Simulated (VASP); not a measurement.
# K3Ba (Pm-3m) in VASP: single point with PBEsol

Aim: the single point of K3Ba with PBEsol.

Everything below comes from runs of VASP 6.6.1. Logs are shortened: lines on timing, memory, paths and dates and some standing lists are left out, and cuts for length are marked.

## Step 1: The structure

It takes space group Pm-3m (No. 221, cubic). Conventional cell: a = 6.563 Å, b = 6.563 Å, c = 6.563 Å, α = 90.00°, β = 90.00°, γ = 90.00°.

The cell comes from a database or a generator and needn't be the stable form of this composition.

## Step 2: Single point, PBEsol

INCAR

```
SYSTEM = K3Ba
  PREC = Accurate
  ENCUT = 520
  EDIFF = 1E-7
  ISMEAR = 1
  SIGMA = 0.02
  LREAL = .FALSE.
  LASPH = .TRUE.
  NELM = 100
  ALGO = Normal
  ISIF = 2
  LWAVE = .FALSE.
  LCHARG = .FALSE.
  GGA = PS
  NBANDS = 26
```

KPOINTS

```
Automatic mesh
0
G
  5 5 5
  0 0 0
```

POSCAR

```
K3Ba
1.0
    6.5628970000      0.0000000000      0.0000000000
    0.0000000000      6.5628970000      0.0000000000
    0.0000000000      0.0000000000      6.5628970000
K Ba
3 1
Direct
    0.0000000000      0.5000000000      0.5000000000
    0.5000000000      0.0000000000      0.5000000000
    0.5000000000      0.5000000000      0.0000000000
    0.0000000000      0.0000000000      0.0000000000
```

Potentials or basis: VASP PAW PBE potentials, release 64 (K_sv, Ba_sv).

On the command line:

```
> cat potpaw_PBE.64/K_sv/POTCAR potpaw_PBE.64/Ba_sv/POTCAR > POTCAR
> mpirun -np 1 vasp_std > vasp.out
```

OUTCAR:

```text
SYSTEM = K3Ba
   PREC = Accurate
   ENCUT = 520
   EDIFF = 1E-7
   ISMEAR = 1
   LREAL = .FALSE.
   LASPH = .TRUE.
   NELM = 100
   ISIF = 2
   GGA = PS

 ion  position               nearest neighbor table
   1  0.000  0.500  0.500-
   2  0.500  0.000  0.500-
   3  0.500  0.500  0.000-
   4  0.000  0.000  0.000-

  LATTYP: Found a simple cubic cell.
 ALAT       =     6.5628970000

  Lattice vectors:

 A1 = (   6.5628970000,   0.0000000000,   0.0000000000)
 A2 = (   0.0000000000,   6.5628970000,   0.0000000000)
 A3 = (   0.0000000000,   0.0000000000,   6.5628970000)

Analysis of symmetry for initial positions (statically):
=====================================================================
 Subroutine PRICEL returns:
 Original cell was already a primitive cell.

 Routine SETGRP: Setting up the symmetry group for a
 simple cubic supercell.

 Subroutine GETGRP returns: Found 48 space group operations
 (whereof 48 operations were pure point group operations)
 out of a pool of 48 trial point group operations.

The static configuration has the point symmetry O_h .

Analysis of symmetry for dynamics (positions and initial velocities):
=====================================================================
 Subroutine PRICEL returns:
 Original cell was already a primitive cell.

 Routine SETGRP: Setting up the symmetry group for a
 simple cubic supercell.

 Subroutine GETGRP returns: Found 48 space group operations
 (whereof 48 operations were pure point group operations)
 out of a pool of 48 trial point group operations.

The dynamic configuration has the point symmetry O_h .

 Subroutine INISYM returns: Found 48 space group operations
 (whereof 48 operations are pure point group operations),
 and found     1 'primitive' translations

----------------------------------------------------------------------------------------

                                     Primitive cell

  volume of cell :     282.6746

  direct lattice vectors                    reciprocal lattice vectors
     6.562897000  0.000000000  0.000000000     0.152371735  0.000000000  0.000000000
     0.000000000  6.562897000  0.000000000     0.000000000  0.152371735  0.000000000
     0.000000000  0.000000000  6.562897000     0.000000000  0.000000000  0.152371735

  length of vectors
     6.562897000  6.562897000  6.562897000     0.152371735  0.152371735  0.152371735
[... 69 lines left out ...]
   NELM   =    100;   NELMIN=  2; NELMDL= -5     # of ELM steps
   EDIFF  = 0.1E-06   stopping-criterion for ELM
   LREAL  =      F    real-space projection
   EDIFFG = 0.1E-05   stopping-criterion for IOM
   NSW    =      0    number of steps for IOM
   IBRION =     -1    ionic relax: 0-MD 1-quasi-New 2-CG
   NFREE  =      0    steps in history (QN), initial steepest desc. (CG)
   ISIF   =      2    stress and relaxation
   ISYM   =      2    0-nonsym 1-usesym 2-fastsym
   POTIM  = 0.5000    time-step for ionic-motion
   TEBEG  =    0.0;   TEEND  =   0.0 temperature during run
   PSTRESS=    0.0 pullay stress
   NELECT =      37.0000    total number of electrons
   NUPDOWN=      -1.0000    fix difference up-down
   EMIN   =  10.00;   EMAX   =-10.00  energy-range for DOS
   EFERMI =   0.00;   METHOD = LEGACY
   ISMEAR =     1;   SIGMA  =   0.02  broadening in eV -4-tet -1-fermi 0-gaus
   EFERMI_NEDOS =   21; number of points for ismear=-14 and -15
   IALGO  =     38    algorithm
   IMIX   =      4    mixing-type and parameters
     AMIX     =   0.40;   BMIX     =  1.00
     AMIX_MAG =   1.60;   BMIX_MAG =  1.00
  volume/ion in A,a.u.               =      70.67       476.90
  Fermi-wavevector in a.u.,A,eV,Ry     =   0.831215  1.570768  9.400506  0.690918
  Thomas-Fermi vector in A             =   1.944064
   LORBIT       =      0    0 simple, 1 ext, 2 COOP (PROOUT), +10 PAW based schemes
   GGA     = PS    functional components
   LHFCALC =     F    Hartree Fock is set to
   AEXX    =    0.0000 exact exchange contribution
   IVDW    =     0    specifies the selected vdW correction
   LEPSILON=     F    determine dielectric tensor
   LRPA    =     F    only Hartree local field effects (RPA)
 non-spin polarized calculation
 Methfessel and Paxton  Order N= 1 SIGMA  =   0.02
  energy-cutoff  :      520.00
  volume of cell :      282.67
 maximum number of plane-waves:      7640
 NGX is ok and might be reduce to    50
   NGX = 25   NGY = 25   NGZ = 25

 number of electron      36.9999992 magnetization

 Free energy of the ion-electron system (eV)
  ---------------------------------------------------
  ext. energy  EPLUGINS =         0.00000000
  ---------------------------------------------------
  free energy    TOTEN  =        -5.05942239 eV

  energy without entropy =       -5.05864705  energy(sigma->0) =       -5.05916394

 E-fermi :   0.2086     XC(G=0):  -6.1640

 val. band max:        0.1454081188   @ k =   0.2000   0.2000   0.0000
 cond. band min:       0.2101144350   @ k =   0.2000   0.2000   0.2000
 fundamental gap:      0.0647063162
 Fermi energy:         0.2086423667

 k-point     1 :       0.0000    0.0000    0.0000
  band No.  band energies     occupation
      1     -31.4381      2.00000
      2     -31.4333      2.00000
      3     -31.4333      2.00000
      4     -29.6271      2.00000
      5     -15.0231      2.00000
      6     -15.0231      2.00000
[... 279 lines left out ...]
     25       1.9458      0.00000
     26       1.9458      0.00000

------------------------ aborting loop because EDIFF is reached ----------------------------------------

  FORCE on cell =-STRESS in cart. coord.  units (eV):
  Direction    XX          YY          ZZ          XY          YZ          ZX
  --------------------------------------------------------------------------------------
  -------------------------------------------------------------------------------------
  Total       -0.3413825     -0.3413825     -0.3413825     -0.0000000      0.0000000     -0.0000000
  in kB       -1.9349294     -1.9349294     -1.9349294     -0.0000000      0.0000000     -0.0000000
  external PRESSURE =      -1.9349294 kB  Pullay stress =       0.0000000 kB

 VOLUME and BASIS-vectors are now :
 -----------------------------------------------------------------------------
  energy-cutoff  :      520.00
  volume of cell :      282.67
      direct lattice vectors                 reciprocal lattice vectors
     6.562897000  0.000000000  0.000000000     0.152371735  0.000000000  0.000000000
     0.000000000  6.562897000  0.000000000     0.000000000  0.152371735  0.000000000
     0.000000000  0.000000000  6.562897000     0.000000000  0.000000000  0.152371735

 POSITION                                       TOTAL-FORCE (eV/Angst)
 -----------------------------------------------------------------------------------
      0.00000      3.28145      3.28145         0.000000      0.000000      0.000000
      3.28145      0.00000      3.28145         0.000000      0.000000      0.000000
      3.28145      3.28145      0.00000         0.000000      0.000000      0.000000
      0.00000      0.00000      0.00000         0.000000      0.000000      0.000000
 -----------------------------------------------------------------------------------
    total drift:                                0.000000     -0.000000      0.000000

  FREE ENERGIE OF THE ION-ELECTRON SYSTEM (eV)
  ---------------------------------------------------
  free  energy   TOTEN  =        -5.0594223917 eV

  energy  without entropy=       -5.0586470470  energy(sigma->0) =       -5.05916394
```

stdout:

```text
POSCAR found type information on POSCAR K Ba
 POSCAR found :  2 types and       4 ions
 scaLAPACK will be used
 -----------------------------------------------------------------------------
|                                                                             |
|                                                                             |
|     You enforced a specific xc type in the INCAR file but a different       |
|     I HOPE YOU KNOW WHAT YOU ARE DOING!                                     |
|                                                                             |
 -----------------------------------------------------------------------------

 LDA part: xc-table for (Slater+PW92), standard interpolation
 POSCAR, INCAR and KPOINTS ok, starting setup
 FFT: planning ... GRIDC
 FFT: planning ... GRID_SOFT
 FFT: planning ... GRID
 WAVECAR not read
 entering main loop
```

Run time: 42 s. Hardware: 1 thread of Intel Xeon Platinum 8488C (Sapphire Rapids), shared host; peak memory 0.36 GiB.

Results:

```
Free energy            : -5.0594 eV
Pressure               : -0.2 GPa
Band gap on the k mesh : none (metal or under the smearing width)
```

Levels at points of the mesh, in eV from the Fermi level:
| k point | band 15 | band 16 | band 17 | band 18 | band 19 | band 20 | band 21 | band 22 |
| --- | --- | --- | --- | --- | --- | --- | --- | --- |
| (0.00, 0.00, 0.00) | -14.93 | -14.93 | -2.36 | 0.01 | 0.01 | 0.97 | 1.01 | 1.01 |

Caveat: the PAW data sets were made with another functional, which shifts forces and pressure a little. Spin-orbit coupling is left out, which matters for the levels of Ba.
